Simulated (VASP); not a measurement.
# A VASP study of FeSb (PBEsol + U): structure first, properties next, part 7 of 8

Aim: relax FeSb, then compute properties on the relaxed cell. The start is a cell from a database of measured crystal structures.

VASP 6.6.1; PBEsol, DFT+U (Fe d 5 eV), spin-polarised from a ferromagnetic start; plane waves and PAW (Fe, Sb).

Still holding for the runs below: The magnetic state follows from one typed start and may not be the lowest.

So far, moment of the cell, from the last line of the log (μB): step 2 (full relaxation (PBEsol + U)) 6.30; step 3 (second relaxation) 6.32; step 6 (total and projected DOS (PBEsol + U)) 6.27. The relaxed cell has a = 4.236, c = 5.403 Å (conventional setting).

The database entry behind the starting cell differs from later determinations by our own check (0.1 to 0.3 % short, probably kX units), so it need not match the best structure at ambient conditions.

### 7. Zone-centre phonons (PBEsol + U)

Zone-centre modes test whether the atoms sit at a minimum within this cell. IBRION = 6 takes the force constants from differences of forces between displaced cells, so the forces must be tight.

The input, INCAR:

```
SYSTEM = FeSb
PREC = Accurate
ENCUT = 400
EDIFF = 1E-08
NELM = 100
ISMEAR = 1
SIGMA = 0.2
LREAL = .FALSE.
ALGO = Normal
GGA = PS
NBANDS = 21
ISPIN = 2
MAGMOM = 3.347 3.347 -0.129 -0.129
LDAU = .TRUE.
LDAUTYPE = 2
LDAUL = 2 -1
LDAUU = 5 0
LDAUJ = 0 0
LDAUPRINT = 1
LASPH = .TRUE.
LMAXMIX = 4
LORBIT = 11
LWAVE = .FALSE.
LCHARG = .FALSE.
KPAR = 4
IBRION = 6
NFREE = 2
POTIM = 0.015
ISIF = 2
NSW = 1
```

The input, POSCAR:

```
FeSb
1.0
    4.2356207301      0.0000000000      0.0000000000
   -2.1178103651      3.6681551531      0.0000000000
    0.0000000000      0.0000000000      5.4033270623
Fe Sb
2 2
Direct
    0.0000000000      0.0000000000      0.0000000000
    0.0000000000      0.0000000000      0.5000000000
    0.3333333333      0.6666666667      0.2500000000
    0.6666666667      0.3333333333      0.7500000000
```

The input, KPOINTS:

```
Automatic mesh
0
Gamma
11 11 7
0 0 0
```

Potentials, in the order of the species: Fe and Sb (PBE family, release 64).

The run is started by

```
> mpirun -np 4 vasp_std
```

Log:

```text
[... set-up lines as in an earlier step ...]
 entering main loop
       N       E                     dE             d eps       ncg     rms          rms(c)
DAV:   1     0.140939791565E+03    0.14094E+03   -0.86984E+03  5376   0.938E+02
DAV:   2    -0.123012523713E+02   -0.15324E+03   -0.14644E+03  5406   0.237E+02
DAV:   3    -0.211572827413E+02   -0.88560E+01   -0.83567E+01  6654   0.694E+01
DAV:   4    -0.213820576912E+02   -0.22477E+00   -0.22398E+00  6440   0.110E+01
DAV:   5    -0.213883547618E+02   -0.62971E-02   -0.62955E-02  6732   0.189E+00    0.196E+01
DAV:   6    -0.214077652053E+02   -0.19410E-01   -0.41218E+01  6647   0.120E+02    0.285E+01
DAV:   7    -0.191218845601E+02    0.22859E+01   -0.12587E+01  6148   0.644E+01    0.716E+00
DAV:   8    -0.194604003905E+02   -0.33852E+00   -0.14074E+00  7428   0.866E+00    0.364E+00
DAV:   9    -0.197470411611E+02   -0.28664E+00   -0.89452E-01  8249   0.728E+00    0.211E+00
DAV:  10    -0.198823598966E+02   -0.13532E+00   -0.13016E-01  7146   0.369E+00    0.129E+00
DAV:  11    -0.199685500687E+02   -0.86190E-01   -0.16316E-01  6994   0.512E+00    0.645E-01
DAV:  12    -0.199763048314E+02   -0.77548E-02   -0.15546E-02  7013   0.170E+00    0.334E-01
DAV:  13    -0.199805365677E+02   -0.42317E-02   -0.41539E-03  7101   0.954E-01    0.120E-01
DAV:  14    -0.199810048248E+02   -0.46826E-03   -0.81366E-04  7224   0.326E-01    0.536E-02
DAV:  15    -0.199810682707E+02   -0.63446E-04   -0.14056E-04  7527   0.149E-01    0.357E-02
DAV:  16    -0.199810866129E+02   -0.18342E-04   -0.32813E-05  7071   0.526E-02    0.108E-02
DAV:  17    -0.199810908121E+02   -0.41992E-05   -0.48704E-06  7748   0.277E-02    0.438E-03
DAV:  18    -0.199810909707E+02   -0.15864E-06   -0.96819E-07  6771   0.118E-02    0.264E-03
DAV:  19    -0.199810908883E+02    0.82428E-07   -0.39171E-07  7465   0.733E-03    0.183E-03
DAV:  20    -0.199810909347E+02   -0.46444E-07   -0.80919E-08  6160   0.450E-03    0.579E-04
DAV:  21    -0.199810909757E+02   -0.40958E-07   -0.10935E-08  3307   0.133E-03    0.238E-04
DAV:  22    -0.199810909939E+02   -0.18205E-07   -0.46752E-09  3153   0.568E-04    0.911E-05
DAV:  23    -0.199810909979E+02   -0.39936E-08   -0.95904E-10  3068   0.321E-04
   1 F= -.19981091E+02 E0= -.19981643E+02  d E =0.165476E-02  mag=     6.3155
 Found     4 degrees of freedom:
 Finite differences POTIM= 0.01500 DOF=   4
 bond charge predicted
       N       E                     dE             d eps       ncg     rms          rms(c)
DAV:   1    -0.199719880009E+02    0.91030E-02   -0.89830E-01 19691   0.519E+00    0.736E-01
DAV:   2    -0.199788998914E+02   -0.69119E-02   -0.79237E-03 21918   0.750E-01    0.360E-01
DAV:   3    -0.199804836391E+02   -0.15837E-02   -0.84233E-04 28187   0.427E-01    0.867E-02
DAV:   4    -0.199805096663E+02   -0.26027E-04   -0.82204E-05 28935   0.255E-01    0.618E-02
DAV:   5    -0.199805246701E+02   -0.15004E-04   -0.33696E-05 28934   0.109E-01    0.163E-02
DAV:   6    -0.199805267425E+02   -0.20723E-05   -0.65974E-06 31065   0.372E-02    0.477E-03
DAV:   7    -0.199805266627E+02    0.79790E-07   -0.13067E-06 27257   0.288E-02    0.252E-03
DAV:   8    -0.199805266399E+02    0.22785E-07   -0.30151E-07 32002   0.135E-02    0.166E-03
DAV:   9    -0.199805266648E+02   -0.24929E-07   -0.19033E-07 30301   0.453E-03    0.821E-04
DAV:  10    -0.199805266959E+02   -0.31111E-07   -0.64472E-08 14267   0.243E-03    0.731E-04
DAV:  11    -0.199805267229E+02   -0.27001E-07   -0.49291E-08 18035   0.148E-03    0.727E-04
DAV:  12    -0.199805267314E+02   -0.85106E-08   -0.55652E-09 12361   0.625E-04
   2 F= -.19980527E+02 E0= -.19981079E+02  d E =0.165541E-02  mag=     6.3154
[...]
3 F= -.19980532E+02 E0= -.19981083E+02  d E =0.165565E-02  mag=     6.3154
[...]
4 F= -.19980335E+02 E0= -.19980891E+02  d E =0.166592E-02  mag=     6.3155
[...]
5 F= -.19980335E+02 E0= -.19980891E+02  d E =0.166592E-02  mag=     6.3155
[...]
6 F= -.19980479E+02 E0= -.19981032E+02  d E =0.165903E-02  mag=     6.3156
[...]
7 F= -.19980480E+02 E0= -.19981033E+02  d E =0.165884E-02  mag=     6.3155
[...]
8 F= -.19980632E+02 E0= -.19981182E+02  d E =0.165062E-02  mag=     6.3153
 Finite differences progress:
  Degree of freedom:   4/  4
  Displacement:        1/  2
  Total:               7/  8
 bond charge predicted
       N       E                     dE             d eps       ncg     rms          rms(c)
DAV:   1    -0.199800022804E+02    0.62943E-03   -0.19346E-01  7986   0.239E+00    0.215E-01
DAV:   2    -0.199807125662E+02   -0.71029E-03   -0.11399E-02 10509   0.277E+00    0.298E-01
DAV:   3    -0.199806358934E+02    0.76673E-04   -0.11454E-03 10435   0.107E+00    0.628E-02
DAV:   4    -0.199806402376E+02   -0.43442E-05   -0.28953E-04 12198   0.206E-01    0.311E-02
DAV:   5    -0.199806318174E+02    0.84202E-05   -0.10189E-04 11981   0.263E-01    0.163E-02
DAV:   6    -0.199806314837E+02    0.33374E-06   -0.11727E-05 11271   0.954E-02    0.614E-03
DAV:   7    -0.199806316458E+02   -0.16209E-06   -0.56241E-06 11793   0.367E-02    0.591E-03
DAV:   8    -0.199806317305E+02   -0.84781E-07   -0.82485E-07 10732   0.207E-02    0.191E-03
DAV:   9    -0.199806317127E+02    0.17852E-07   -0.19339E-07 11428   0.817E-03    0.480E-04
DAV:  10    -0.199806317164E+02   -0.37230E-08   -0.27582E-08  6333   0.143E-03
   9 F= -.19980632E+02 E0= -.19981182E+02  d E =0.165060E-02  mag=     6.3153
 Finite differences progress:
  Degree of freedom:   4/  4
  Displacement:        2/  2
  Total:               8/  8
```

Wall time 58 min (4 MPI ranks of AMD EPYC 7R43, shared host); peak memory 3.1 GiB; 3.8 h of CPU time.

From OUTCAR (step 7):

```text
   k-points           NKPTS =     64   k-points in BZ     NKDIM =     64   number of bands    NBANDS=     21

   NELECT =      26.0000    total number of electrons

atom =   1  type =  1  l = 2

 onsite density matrix

spin component  1

  0.9482 -0.0000 -0.0000  0.0025  0.0000
 -0.0000  0.9472  0.0000 -0.0000  0.0025
 -0.0000  0.0000  0.9329  0.0000  0.0000
  0.0025 -0.0000  0.0000  0.9472 -0.0000
  0.0000  0.0025  0.0000 -0.0000  0.9482

spin component  2

  0.1552  0.0000  0.0000 -0.1043 -0.0000
  0.0000  0.1155 -0.0000 -0.0000 -0.1043
  0.0000 -0.0000  0.8985 -0.0000  0.0000
 -0.1043 -0.0000 -0.0000  0.1155  0.0000
 -0.0000 -0.1043  0.0000  0.0000  0.1552

 occupancies and eigenvectors

  o =  0.0292  v =  0.0000  0.0000  0.0000  0.0000  0.0000  0.5130  0.4575 -0.0000  0.6196  0.3788      0.0000  0.0000  0.0000  0.0000  0.0000  0.0000  0.0000  0.0000  0.0000  0.0000
  o =  0.0292  v =  0.0000  0.0000  0.0000  0.0000  0.0000 -0.3788  0.6196  0.0000 -0.4575  0.5130      0.0000  0.0000  0.0000  0.0000  0.0000  0.0000  0.0000  0.0000  0.0000  0.0000
  o =  0.2415  v =  0.0000  0.0000  0.0000  0.0000  0.0000  0.5951 -0.4049 -0.0000 -0.4927  0.4890      0.0000  0.0000  0.0000  0.0000  0.0000  0.0000  0.0000  0.0000  0.0000  0.0000
  o =  0.2415  v =  0.0000  0.0000  0.0000  0.0000  0.0000  0.4890  0.4927 -0.0000 -0.4049 -0.5951      0.0000  0.0000  0.0000  0.0000  0.0000  0.0000  0.0000  0.0000  0.0000  0.0000
  o =  0.8985  v =  0.0000  0.0000  0.0000  0.0000  0.0000  0.0000 -0.0000  1.0000 -0.0000  0.0000      0.0000  0.0000  0.0000  0.0000  0.0000  0.0000  0.0000  0.0000  0.0000  0.0000
  o =  0.9329  v = -0.0000 -0.0000 -1.0000  0.0000  0.0000  0.0000  0.0000  0.0000  0.0000  0.0000      0.0000  0.0000  0.0000  0.0000  0.0000  0.0000  0.0000  0.0000  0.0000  0.0000
  o =  0.9451  v = -0.6374  0.0379  0.0000  0.7689 -0.0314  0.0000  0.0000  0.0000  0.0000  0.0000      0.0000  0.0000  0.0000  0.0000  0.0000  0.0000  0.0000  0.0000  0.0000  0.0000
  o =  0.9451  v = -0.0314 -0.7689  0.0000  0.0379  0.6374  0.0000  0.0000  0.0000  0.0000  0.0000      0.0000  0.0000  0.0000  0.0000  0.0000  0.0000  0.0000  0.0000  0.0000  0.0000
  o =  0.9503  v = -0.6901 -0.2830 -0.0000 -0.5720 -0.3414  0.0000  0.0000  0.0000  0.0000  0.0000      0.0000  0.0000  0.0000  0.0000  0.0000  0.0000  0.0000  0.0000  0.0000  0.0000
  o =  0.9503  v =  0.3414 -0.5720 -0.0000  0.2830 -0.6901  0.0000  0.0000  0.0000  0.0000  0.0000      0.0000  0.0000  0.0000  0.0000  0.0000  0.0000  0.0000  0.0000  0.0000  0.0000

atom =   2  type =  1  l = 2

 onsite density matrix

spin component  1

  0.9487  0.0000 -0.0000 -0.0023  0.0000
  0.0000  0.9477 -0.0000 -0.0000 -0.0023
 -0.0000 -0.0000  0.9335 -0.0000  0.0000
 -0.0023 -0.0000 -0.0000  0.9477  0.0000
  0.0000 -0.0023  0.0000  0.0000  0.9487

spin component  2

  0.1513 -0.0000  0.0000  0.1025 -0.0000
 -0.0000  0.1144  0.0000 -0.0000  0.1025
  0.0000  0.0000  0.8989  0.0000  0.0000
  0.1025 -0.0000  0.0000  0.1144 -0.0000
 -0.0000  0.1025  0.0000 -0.0000  0.1513

 occupancies and eigenvectors

  o =  0.0287  v =  0.0000  0.0000  0.0000  0.0000  0.0000  0.5163 -0.4551 -0.0000 -0.6178  0.3803      0.0000  0.0000  0.0000  0.0000  0.0000  0.0000  0.0000  0.0000  0.0000  0.0000
  o =  0.0287  v =  0.0000  0.0000  0.0000  0.0000  0.0000 -0.3803 -0.6178  0.0000  0.4551  0.5163      0.0000  0.0000  0.0000  0.0000  0.0000  0.0000  0.0000  0.0000  0.0000  0.0000
  o =  0.2370  v =  0.0000  0.0000  0.0000  0.0000  0.0000  0.5927  0.4073 -0.0000  0.4954  0.4873      0.0000  0.0000  0.0000  0.0000  0.0000  0.0000  0.0000  0.0000  0.0000  0.0000
  o =  0.2370  v =  0.0000  0.0000  0.0000  0.0000  0.0000  0.4873 -0.4954 -0.0000  0.4073 -0.5927      0.0000  0.0000  0.0000  0.0000  0.0000  0.0000  0.0000  0.0000  0.0000  0.0000
  o =  0.8989  v =  0.0000  0.0000  0.0000  0.0000  0.0000  0.0000  0.0000  1.0000  0.0000  0.0000      0.0000  0.0000  0.0000  0.0000  0.0000  0.0000  0.0000  0.0000  0.0000  0.0000
[...]
2.117810  1.222718  4.052495    -0.000000   -0.000000    0.000000

   5 f  =    4.349936 THz    27.331457 2PiTHz  145.098261 cm-1    17.989883 meV
             X         Y         Z           dx          dy          dz
      0.000000  0.000000  0.000000     0.632271    0.316597    0.000000
      0.000000  0.000000  2.701664    -0.632271   -0.316597    0.000000
     -0.000000  2.445437  1.350832    -0.000000   -0.000000   -0.000000
      2.117810  1.222718  4.052495     0.000000   -0.000000    0.000000

   6 f  =    4.331635 THz    27.216465 2PiTHz  144.487787 cm-1    17.914194 meV
             X         Y         Z           dx          dy          dz
      0.000000  0.000000  0.000000     0.000000   -0.000000    0.586029
      0.000000  0.000000  2.701664    -0.000000    0.000000    0.586029
     -0.000000  2.445437  1.350832     0.000000    0.000000   -0.395689
      2.117810  1.222718  4.052495    -0.000000   -0.000000   -0.395689

   7 f  =    3.243329 THz    20.378436 2PiTHz  108.185806 cm-1    13.413324 meV
             X         Y         Z           dx          dy          dz
      0.000000  0.000000  0.000000    -0.000000    0.000000   -0.000000
      0.000000  0.000000  2.701664     0.000000   -0.000000   -0.000000
     -0.000000  2.445437  1.350832    -0.000000    0.000000   -0.707107
      2.117810  1.222718  4.052495     0.000000   -0.000000    0.707107

   8 f  =    3.226332 THz    20.271644 2PiTHz  107.618865 cm-1    13.343033 meV
             X         Y         Z           dx          dy          dz
      0.000000  0.000000  0.000000     0.000000   -0.000000   -0.000000
      0.000000  0.000000  2.701664     0.000000    0.000000   -0.000000
     -0.000000  2.445437  1.350832     0.316589   -0.632275   -0.000000
      2.117810  1.222718  4.052495    -0.316589    0.632275    0.000000

   9 f  =    3.226332 THz    20.271644 2PiTHz  107.618865 cm-1    13.343033 meV
             X         Y         Z           dx          dy          dz
      0.000000  0.000000  0.000000    -0.000000    0.000000    0.000000
      0.000000  0.000000  2.701664    -0.000000   -0.000000   -0.000000
     -0.000000  2.445437  1.350832     0.632275    0.316589    0.000000
      2.117810  1.222718  4.052495    -0.632275   -0.316589    0.000000

  10 f/i=    0.002287 THz     0.014372 2PiTHz    0.076297 cm-1     0.009460 meV
             X         Y         Z           dx          dy          dz
      0.000000  0.000000  0.000000     0.296720    0.262700   -0.000000
      0.000000  0.000000  2.701664     0.296720    0.262700   -0.000000
     -0.000000  2.445437  1.350832     0.438465    0.388194   -0.000000
      2.117810  1.222718  4.052495     0.438465    0.388194    0.000000

  11 f/i=    0.002287 THz     0.014372 2PiTHz    0.076297 cm-1     0.009460 meV
             X         Y         Z           dx          dy          dz
      0.000000  0.000000  0.000000    -0.262700    0.296720   -0.000000
      0.000000  0.000000  2.701664    -0.262700    0.296720   -0.000000
     -0.000000  2.445437  1.350832    -0.388194    0.438465    0.000000
      2.117810  1.222718  4.052495    -0.388194    0.438465    0.000000

  12 f/i=    0.006160 THz     0.038702 2PiTHz    0.205463 cm-1     0.025474 meV
             X         Y         Z           dx          dy          dz
      0.000000  0.000000  0.000000    -0.000000    0.000000   -0.395689
      0.000000  0.000000  2.701664     0.000000   -0.000000   -0.395689
     -0.000000  2.445437  1.350832    -0.000000    0.000000   -0.586029
      2.117810  1.222718  4.052495     0.000000   -0.000000   -0.586029

 ELASTIC MODULI CONTR FROM IONIC RELAXATION (kBar)
 Direction    XX          YY          ZZ          XY          YZ          ZX
 --------------------------------------------------------------------------------
 XX        -208.7058    208.7058     -0.0000      0.0000      0.0000      0.0000
 YY         208.7058   -208.7058      0.0000      0.0000      0.0000     -0.0000
 ZZ          -0.0000      0.0000     -0.0000     -0.0000      0.0000     -0.0000
 XY           0.0000      0.0000     -0.0000   -208.7058      0.0000     -0.0000
 YZ           0.0000      0.0000      0.0000      0.0000      0.0000      0.0000
 ZX           0.0000     -0.0000     -0.0000     -0.0000      0.0000     -0.0000
 --------------------------------------------------------------------------------

 magnetization (x)
# of ion       s       p       d       tot
------------------------------------------
    1        0.035   0.025   3.286   3.345
    2        0.035   0.025   3.286   3.345
    3        0.022  -0.151   0.001  -0.129
    4        0.022  -0.151   0.001  -0.129
--------------------------------------------------
tot          0.113  -0.253   6.573   6.433

[... 8 parts as in an earlier step ...]

[... 13 further parts left out ...]
[key lines of the parts left out:]
E-fermi :   6.8735
```

CONTCAR:

```
FeSb
   1.00000000000000
     4.2356207301000000    0.0000000000000000    0.0000000000000000
    -2.1178103651000000    3.6681551530999998    0.0000000000000000
     0.0000000000000000    0.0000000000000000    5.4033270622999998
  Fe              Sb
     2     2
Direct
     0.0000000000000000    0.0000000000000000    0.0000000000000000
     0.0000000000000000    0.0000000000000000    0.5000000000000000
     0.3333333332999970    0.6666666667000030    0.2472239326202077
     0.6666666667000030    0.3333333332999970    0.7500000000000000
```

The last energy, forces, stress and levels in OUTCAR belong to the last displaced cell, not to the cell of POSCAR. A U on the itinerant d states of such a compound is hard to justify; it moves the bands at the Fermi level.

This step gave:

| Quantity | Value |
| --- | --- |
| bands | 21 |
| pressure of the cell | -0.008779 GPa |
| largest force of the cell | 0 eV/Å |

The modes at Γ (shares of kinetic energy by element, %):

```csv
mode,frequency (cm⁻¹),symmetry,Fe %,Sb %
1,-0.2,acoustic,31,69
2,-0.1,acoustic,31,69
3,-0.1,acoustic,31,69
4,107.6,E2g,0,100
5,107.6,E2g,0,100
6,108.2,Bg,0,100
7,144.5,A2u,69,31
8,145.1,E2u,100,0
9,145.1,E2u,100,0
10,202.1,E1u,69,31
11,202.1,E1u,69,31
12,225.9,Bu,100,0
```

Displacements in mode 4 (107.6 cm⁻¹), the largest set to 1:
```
Fe1  0.00  0.00  0.00
Fe2  0.00  0.00  0.00
Sb3  1.00  0.50  0.00
Sb4 -1.00 -0.50  0.00
```

Displacements in mode 10 (202.1 cm⁻¹), the largest set to 1:
```
Fe1 -1.00 -0.50  0.00
Fe2 -1.00 -0.50  0.00
Sb3  0.46  0.23  0.00
Sb4  0.46  0.23  0.00
```

The three acoustic modes lie within 0.2 cm⁻¹ of zero, and all others are real. By the characters of their eigenvectors the optical modes sort into (cm⁻¹) Raman active: E2g 108; infrared active: A2u 144, E1u 202; silent: Bg 108, E2u 145, Bu 226. B labels carry no number here, since it depends on the setting of the axes. With a centre of inversion no mode is active in both.

(Continued in part 8 of 8.)

[Lines on the potential files, build, host, timing and source positions are cut from VASP's logs without a mark.]

[Logs are printed without paths, hosts, clocks, repeated set-up lines and the standing remarks that a program may print on its own settings, such as how far it seeks lower states.]

[Hosts, paths, dates, database ids (printed as entryN), source tags and the programs' standing remarks are cut or masked in the printed files.]

[A measured line is paired with the nearest computed mode of its activity, which favours agreement.]

[In band tables of VASP the shares of atoms and orbitals are scaled to a sum of 1 inside the atoms' spheres.]
